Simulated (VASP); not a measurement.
# SmZn (Pm-3m) in VASP: further runs

Aim: see how the results for SmZn move with the level of theory and the settings. Levels: PBE, optPBE-vdW, SCAN+D3. Tasks: single point, relaxation of the atoms.

Program: VASP 6.6.1. These are calculated values, not measurements. Logs are shortened: lines on timing, memory, paths and dates and some standing lists are left out, and cuts for length are marked.

### 1 The structure

Symmetry: Pm-3m, No. 221, cubic system. Conventional cell: a = 3.622 Å, b = 3.622 Å, c = 3.622 Å, α = 90.00°, β = 90.00°, γ = 90.00°. Sm (site symmetry m-3m) has 8 Zn at 3.14 Å as nearest neighbours. Zn (site symmetry m-3m) has 8 Sm at 3.14 Å as nearest neighbours.

### 2 Single point, PBE, collinear spin, ferromagnetic start

Contents of INCAR:

```
PREC = Accurate
ENCUT = 520
EDIFF = 1E-6
ISMEAR = 0
SIGMA = 0.05
LREAL = False
LASPH = True
NELM = 100
ALGO = Normal
ISIF = 2
LWAVE = False
LCHARG = False
ISPIN = 2
MAGMOM = 5 0
LORBIT = 11
LMAXMIX = 6
GGA = PE
NBANDS = 22
```

Contents of KPOINTS:

```
regular mesh
0
Gamma
  7 7 7
```

Contents of POSCAR:

```
SmZn
3.622
    1.000000000000      0.000000000000      0.000000000000
    0.000000000000      1.000000000000      0.000000000000
    0.000000000000      0.000000000000      1.000000000000
Sm Zn
1 1
Direct
    0.0000000000      0.0000000000      0.0000000000
    0.5000000000      0.5000000000      0.5000000000
```

Potentials or basis: VASP PAW PBE potentials, release 64 (Sm_3, Zn), 4f in core.

On the command line:

```console
$ cat potpaw_PBE.64/Sm_3/POTCAR potpaw_PBE.64/Zn/POTCAR > POTCAR
$ mpirun -np 1 vasp_std > vasp.out
```

OUTCAR:

```text
PREC = Accurate
   ENCUT = 520
   EDIFF = 1E-6
   ISMEAR = 0
   LREAL = False
   LASPH = True
   NELM = 100
   ISIF = 2
   ISPIN = 2
   LORBIT = 11
   GGA = PE

 ion  position               nearest neighbor table
   1  0.000  0.000  0.000-   2 3.14   2 3.14   2 3.14   2 3.14   2 3.14   2 3.14   2 3.14   2 3.14

   2  0.500  0.500  0.500-   1 3.14   1 3.14   1 3.14   1 3.14   1 3.14   1 3.14   1 3.14   1 3.14

  LATTYP: Found a simple cubic cell.
 ALAT       =     3.6220000000

  Lattice vectors:

 A1 = (   3.6220000000,   0.0000000000,   0.0000000000)
 A2 = (   0.0000000000,   3.6220000000,   0.0000000000)
 A3 = (   0.0000000000,   0.0000000000,   3.6220000000)

Analysis of symmetry for initial positions (statically):
=====================================================================
 Subroutine PRICEL returns:
 Original cell was already a primitive cell.

 Routine SETGRP: Setting up the symmetry group for a
 simple cubic supercell.

 Subroutine GETGRP returns: Found 48 space group operations
 (whereof 48 operations were pure point group operations)
 out of a pool of 48 trial point group operations.

The static configuration has the point symmetry O_h .

Analysis of symmetry for dynamics (positions and initial velocities):
=====================================================================
 Subroutine PRICEL returns:
 Original cell was already a primitive cell.

 Routine SETGRP: Setting up the symmetry group for a
 simple cubic supercell.

 Subroutine GETGRP returns: Found 48 space group operations
 (whereof 48 operations were pure point group operations)
 out of a pool of 48 trial point group operations.

The dynamic configuration has the point symmetry O_h .

Analysis of structural, dynamic, and magnetic symmetry:
=====================================================================
 Subroutine PRICEL returns:
 Original cell was already a primitive cell.

 Routine SETGRP: Setting up the symmetry group for a
 simple cubic supercell.

 Subroutine GETGRP returns: Found 48 space group operations
 (whereof 48 operations were pure point group operations)
 out of a pool of 48 trial point group operations.

The overall configuration has the point symmetry O_h .

 Subroutine INISYM returns: Found 48 space group operations
 (whereof 48 operations are pure point group operations),
 and found     1 'primitive' translations

----------------------------------------------------------------------------------------

                                     Primitive cell
[... 109 lines left out ...]
  Thomas-Fermi vector in A             =   2.417529
   LORBIT       =     11    0 simple, 1 ext, 2 COOP (PROOUT), +10 PAW based schemes
   GGA     = PE    functional components
   LHFCALC =     F    Hartree Fock is set to
   AEXX    =    0.0000 exact exchange contribution
   IVDW    =     0    specifies the selected vdW correction
   LEPSILON=     F    determine dielectric tensor
   LRPA    =     F    only Hartree local field effects (RPA)
 spin polarized calculation
 Gauss-broadening in eV      SIGMA  =   0.05
  energy-cutoff  :      520.00
  volume of cell :       47.52
 maximum number of plane-waves:      1309
 NGX is ok and might be reduce to    28
   NGX = 13   NGY = 13   NGZ = 13

 number of electron      22.9999963 magnetization       0.0036658

 Free energy of the ion-electron system (eV)
  ---------------------------------------------------
  ext. energy  EPLUGINS =         0.00000000
  ---------------------------------------------------
  free energy    TOTEN  =        -6.40957891 eV

  energy without entropy =       -6.40600269  energy(sigma->0) =       -6.40779080

 E-fermi :   3.0220     XC(G=0): -10.4709

 val. band max:        3.0029696739   @ k =   0.1429   0.1429   0.1429
 cond. band min:       3.0240462581   @ k =   0.2857   0.0000   0.0000
 fundamental gap:      0.0210765842
 Fermi energy:         3.0220465336

 spin component 1

 k-point     1 :       0.0000    0.0000    0.0000
  band No.  band energies     occupation
      1     -38.0318      1.00000
      2     -17.2454      1.00000
      3     -17.2454      1.00000
      4     -17.2454      1.00000
      5      -4.0449      1.00000
      6      -4.0449      1.00000
[... 489 lines left out ...]
     21      13.5687      0.00000
     22      15.1624      0.00000
 Fermi energy:         3.0220465336

 spin component 2

 k-point     1 :       0.0000    0.0000    0.0000
  band No.  band energies     occupation
      1     -38.0311      1.00000
      2     -17.2445      1.00000
      3     -17.2445      1.00000
      4     -17.2445      1.00000
      5      -4.0446      1.00000
      6      -4.0446      1.00000
[... 489 lines left out ...]
     21      13.5696      0.00000
     22      15.1640      0.00000

------------------------ aborting loop because EDIFF is reached ----------------------------------------

  FORCE on cell =-STRESS in cart. coord.  units (eV):
  Direction    XX          YY          ZZ          XY          YZ          ZX
  --------------------------------------------------------------------------------------
  -------------------------------------------------------------------------------------
  Total        0.2576231      0.2576231      0.2576231     -0.0000000     -0.0000000      0.0000000
  in kB        8.6866030      8.6866030      8.6866030     -0.0000000     -0.0000000      0.0000000
  external PRESSURE =       8.6866030 kB  Pullay stress =       0.0000000 kB

 VOLUME and BASIS-vectors are now :
 -----------------------------------------------------------------------------
  energy-cutoff  :      520.00
  volume of cell :       47.52
      direct lattice vectors                 reciprocal lattice vectors
     3.622000000  0.000000000  0.000000000     0.276090558  0.000000000  0.000000000
     0.000000000  3.622000000  0.000000000     0.000000000  0.276090558  0.000000000
     0.000000000  0.000000000  3.622000000     0.000000000  0.000000000  0.276090558

 POSITION                                       TOTAL-FORCE (eV/Angst)
 -----------------------------------------------------------------------------------
      0.00000      0.00000      0.00000         0.000000      0.000000      0.000000
      1.81100      1.81100      1.81100         0.000000      0.000000      0.000000
 -----------------------------------------------------------------------------------
    total drift:                                0.000000      0.000000      0.000000

  FREE ENERGIE OF THE ION-ELECTRON SYSTEM (eV)
  ---------------------------------------------------
  free  energy   TOTEN  =        -6.4095789118 eV

  energy  without entropy=       -6.4060026919  energy(sigma->0) =       -6.40779080

 total charge

# of ion       s       p       d       tot
------------------------------------------
    1        2.179   5.913   0.957   9.049
    2        0.679   0.396   9.692  10.768
--------------------------------------------------
tot          2.858   6.309  10.650  19.818

 magnetization (x)

# of ion       s       p       d       tot
------------------------------------------
    1        0.000   0.000   0.001   0.002
    2       -0.000   0.000   0.000   0.000
--------------------------------------------------
tot         -0.000   0.000   0.002   0.002
```

OSZICAR:

```text
N       E                     dE             d eps       ncg     rms          rms(c)
DAV:   1     0.145346371774E+03    0.14535E+03   -0.10522E+04  1768   0.120E+03
DAV:   2     0.242545932692E+01   -0.14292E+03   -0.13777E+03  1850   0.286E+02
DAV:   3    -0.386277958792E+01   -0.62882E+01   -0.62385E+01  2086   0.602E+01
[... 11 lines left out ...]
DAV:  15    -0.640956880245E+01   -0.31965E-05   -0.37389E-06  1560   0.732E-03    0.414E-03
DAV:  16    -0.640957188004E+01   -0.30776E-05   -0.64338E-06  1866   0.987E-03    0.309E-03
DAV:  17    -0.640957424253E+01   -0.23625E-05   -0.55452E-06  1708   0.875E-03    0.241E-03
DAV:  18    -0.640957621712E+01   -0.19746E-05   -0.67749E-06  1872   0.984E-03    0.176E-03
DAV:  19    -0.640957878511E+01   -0.25680E-05   -0.47883E-05  1826   0.258E-02    0.655E-04
DAV:  20    -0.640957891182E+01   -0.12671E-06   -0.93473E-07  1578   0.497E-03
   1 F= -.64095789E+01 E0= -.64077908E+01  d E =-.357622E-02  mag=     0.0029
```

Run time: 34 s. Hardware: 1 thread of Intel Xeon Platinum 8488C (Sapphire Rapids), shared host; peak memory 0.18 GiB.

Results:

| Item | Value |
| --- | --- |
| Free energy | -6.4096 eV |
| Pressure | 0.9 GPa |
| Band gap on the k mesh | none (metal or under the smearing width) |
| Net moment | 0.00 μB per cell |
| Valence electrons inside the program's atomic spheres | Sm 9.05; Zn 10.77 |

Caveat: the magnetic or orbital state may not be the lowest; spin-orbit coupling is left out, which moves the levels of the heavy elements; the 4f electrons are frozen in the core as for a trivalent ion, so they carry no moment and show no levels. The state reached can hang on the start; a lower one may exist.

### 3 Single point, PBE, collinear spin, ferromagnetic start

Contents of run.py:

```python
from ase import Atoms
from ase.calculators.vasp import Vasp
from ase.dft.bandgap import bandgap

atoms = Atoms(
    ['Sm', 'Zn'],
    cell=[[3.622, 0.0, 0.0], [0.0, 3.622, 0.0], [0.0, 0.0, 3.622]],
    scaled_positions=[[0.0, 0.0, 0.0], [0.5, 0.5, 0.5]],
    pbc=True,
)
atoms.set_initial_magnetic_moments([5.0, 0.0])
calc = Vasp(
    directory='calc',
    xc='pbe',
    pp='PBE',
    setups='materialsproject',
    prec='Accurate',
    encut=520,
    ediff=1e-06,
    ismear=0,
    sigma=0.05,
    lreal=False,
    lasph=True,
    nelm=120,
    algo='Normal',
    isif=2,
    lwave=False,
    lcharg=False,
    ispin=2,
    lorbit=11,
    lmaxmix=6,
    kpts=[7, 7, 7],
    gamma=True,
)
atoms.calc = calc

print('energy (eV):', atoms.get_potential_energy())
print('free energy (eV):', atoms.get_potential_energy(force_consistent=True))
print('forces (eV/A):')
print(atoms.get_forces())
print('stress (eV/A^3, Voigt):', atoms.get_stress())
print('Fermi level (eV):', calc.get_fermi_level())
print('moment (muB):', atoms.get_magnetic_moment())
print('site moments (muB):', atoms.get_magnetic_moments())
gap, top, bottom = bandgap(calc)
print('band gap (eV):', gap, 'from (spin, k, band)', top, 'to', bottom)
```

Potentials or basis: VASP PAW PBE potentials, release 64 (Sm_3, Zn), 4f in core.

On the command line:

```console
$ python run.py
```

Log:

```text
energy (eV): -6.40779173
free energy (eV): -6.4095788
forces (eV/A):
[[0. 0. 0.]
 [0. 0. 0.]]
stress (eV/A^3, Voigt): [-0.0054167 -0.0054167 -0.0054167 -0.        -0.        -0.       ]
Fermi level (eV): 3.02205305
moment (muB): 0.0053957
site moments (muB): [0.002 0.   ]
band gap (eV): 0.0 from (spin, k, band) (None, None, None) to (None, None, None)
```

OUTCAR:

```text
ENCUT = 520.000000
   EDIFF = 1.00e-06
   GGA = PE
   PREC = Accurate
   ISIF = 2
   ISMEAR = 0
   ISPIN = 2
   LORBIT = 11
   NELM = 120
   LASPH = .TRUE.
   LREAL = .FALSE.

 ion  position               nearest neighbor table
   1  0.000  0.000  0.000-   2 3.14   2 3.14   2 3.14   2 3.14   2 3.14   2 3.14   2 3.14   2 3.14

   2  0.500  0.500  0.500-   1 3.14   1 3.14   1 3.14   1 3.14   1 3.14   1 3.14   1 3.14   1 3.14

  LATTYP: Found a simple cubic cell.
[... 1065 lines left out ...]
 -----------------------------------------------------------------------------------
      0.00000      0.00000      0.00000         0.000000      0.000000      0.000000
      1.81100      1.81100      1.81100         0.000000      0.000000      0.000000
 -----------------------------------------------------------------------------------
    total drift:                                0.000000      0.000000      0.000000

  FREE ENERGIE OF THE ION-ELECTRON SYSTEM (eV)
  ---------------------------------------------------
  free  energy   TOTEN  =        -6.4095788041 eV

  energy  without entropy=       -6.4060046462  energy(sigma->0) =       -6.40779173

 total charge

# of ion       s       p       d       tot
------------------------------------------
    1        2.179   5.913   0.957   9.049
    2        0.679   0.397   9.692  10.768
--------------------------------------------------
tot          2.858   6.309  10.650  19.818

 magnetization (x)

# of ion       s       p       d       tot
------------------------------------------
    1        0.000   0.000   0.002   0.002
    2       -0.000   0.000   0.000   0.000
--------------------------------------------------
tot         -0.000   0.000   0.002   0.003
```

INCAR:

```text
ENCUT = 520.000000
SIGMA = 0.050000
EDIFF = 1.00e-06
ALGO = Normal
GGA = PE
PREC = Accurate
ISIF = 2
ISMEAR = 0
ISPIN = 2
LMAXMIX = 6
LORBIT = 11
NELM = 120
LASPH = .TRUE.
LCHARG = .FALSE.
LWAVE = .FALSE.
LREAL = .FALSE.
MAGMOM = 1*5.0000 1*0.0000
```

It took 32 s on 1 thread of Intel Xeon Platinum 8488C (Sapphire Rapids), shared host; peak memory 0.19 GiB.

What came out:

| Property | Result |
| --- | --- |
| Free energy | -6.4096 eV |
| Pressure | 0.9 GPa |
| Band gap on the k mesh | none (metal or under the smearing width) |
| Net moment | 0.01 μB per cell |
| Valence electrons inside the program's atomic spheres | Sm 9.05; Zn 10.77 |

Caveat: the magnetic or orbital state may not be the lowest; spin-orbit coupling is left out, which moves the levels of the heavy elements; the 4f electrons are frozen in the core as for a trivalent ion, so they carry no moment and show no levels. The state reached can hang on the start; a lower one may exist.

(Part 1 of 2 ends here.)
